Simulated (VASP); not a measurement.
HfTiB4, 6 atoms in the cell. It takes space group P6/mmm (No. 191, hexagonal). Conventional cell: a = 3.084 Å, b = 3.084 Å, c = 6.706 Å, α = 90.00°, β = 90.00°, γ = 120.00°. Hf (site symmetry 6/mmm) has 12 B at 2.50 Å as nearest neighbours. Ti (site symmetry 6/mmm) has 12 B at 2.39 Å as nearest neighbours. Around B (site symmetry 3m) lie 3 B at 1.78 Å. The cell comes from a database or a generator and needn't be the stable form of this composition.

| Quantity | Value |
| --- | --- |
| Program | VASP 6.6.1 |
| Task | single point |
| Functional | RPBE |
| Potentials or basis | VASP PAW PBE potentials, release 64 (Hf, Ti, B) |
| Cutoff | 500 eV |
| k mesh | 10 × 10 × 4 |
| Occupations | gaussian, width 0.05 eV |
| Spin | no spin polarisation |
| Further INCAR settings | ALGO = Fast; EDIFF = 1.00e-07 |

Potentials or basis: VASP PAW PBE potentials, release 64 (Hf, Ti, B).

Command:

```console
$ python run.py
```

Hardware: 1 thread of Intel(R) Xeon(R) Platinum 8488C (Sapphire Rapids), on a shared host.

Q: Estimate the wall time of this run.

A: Wall time 40 s on 1 thread of Intel(R) Xeon(R) Platinum 8488C (Sapphire Rapids) (shared host), peak memory 0.19 GiB. Counts: scf iterations 24, k points 42.
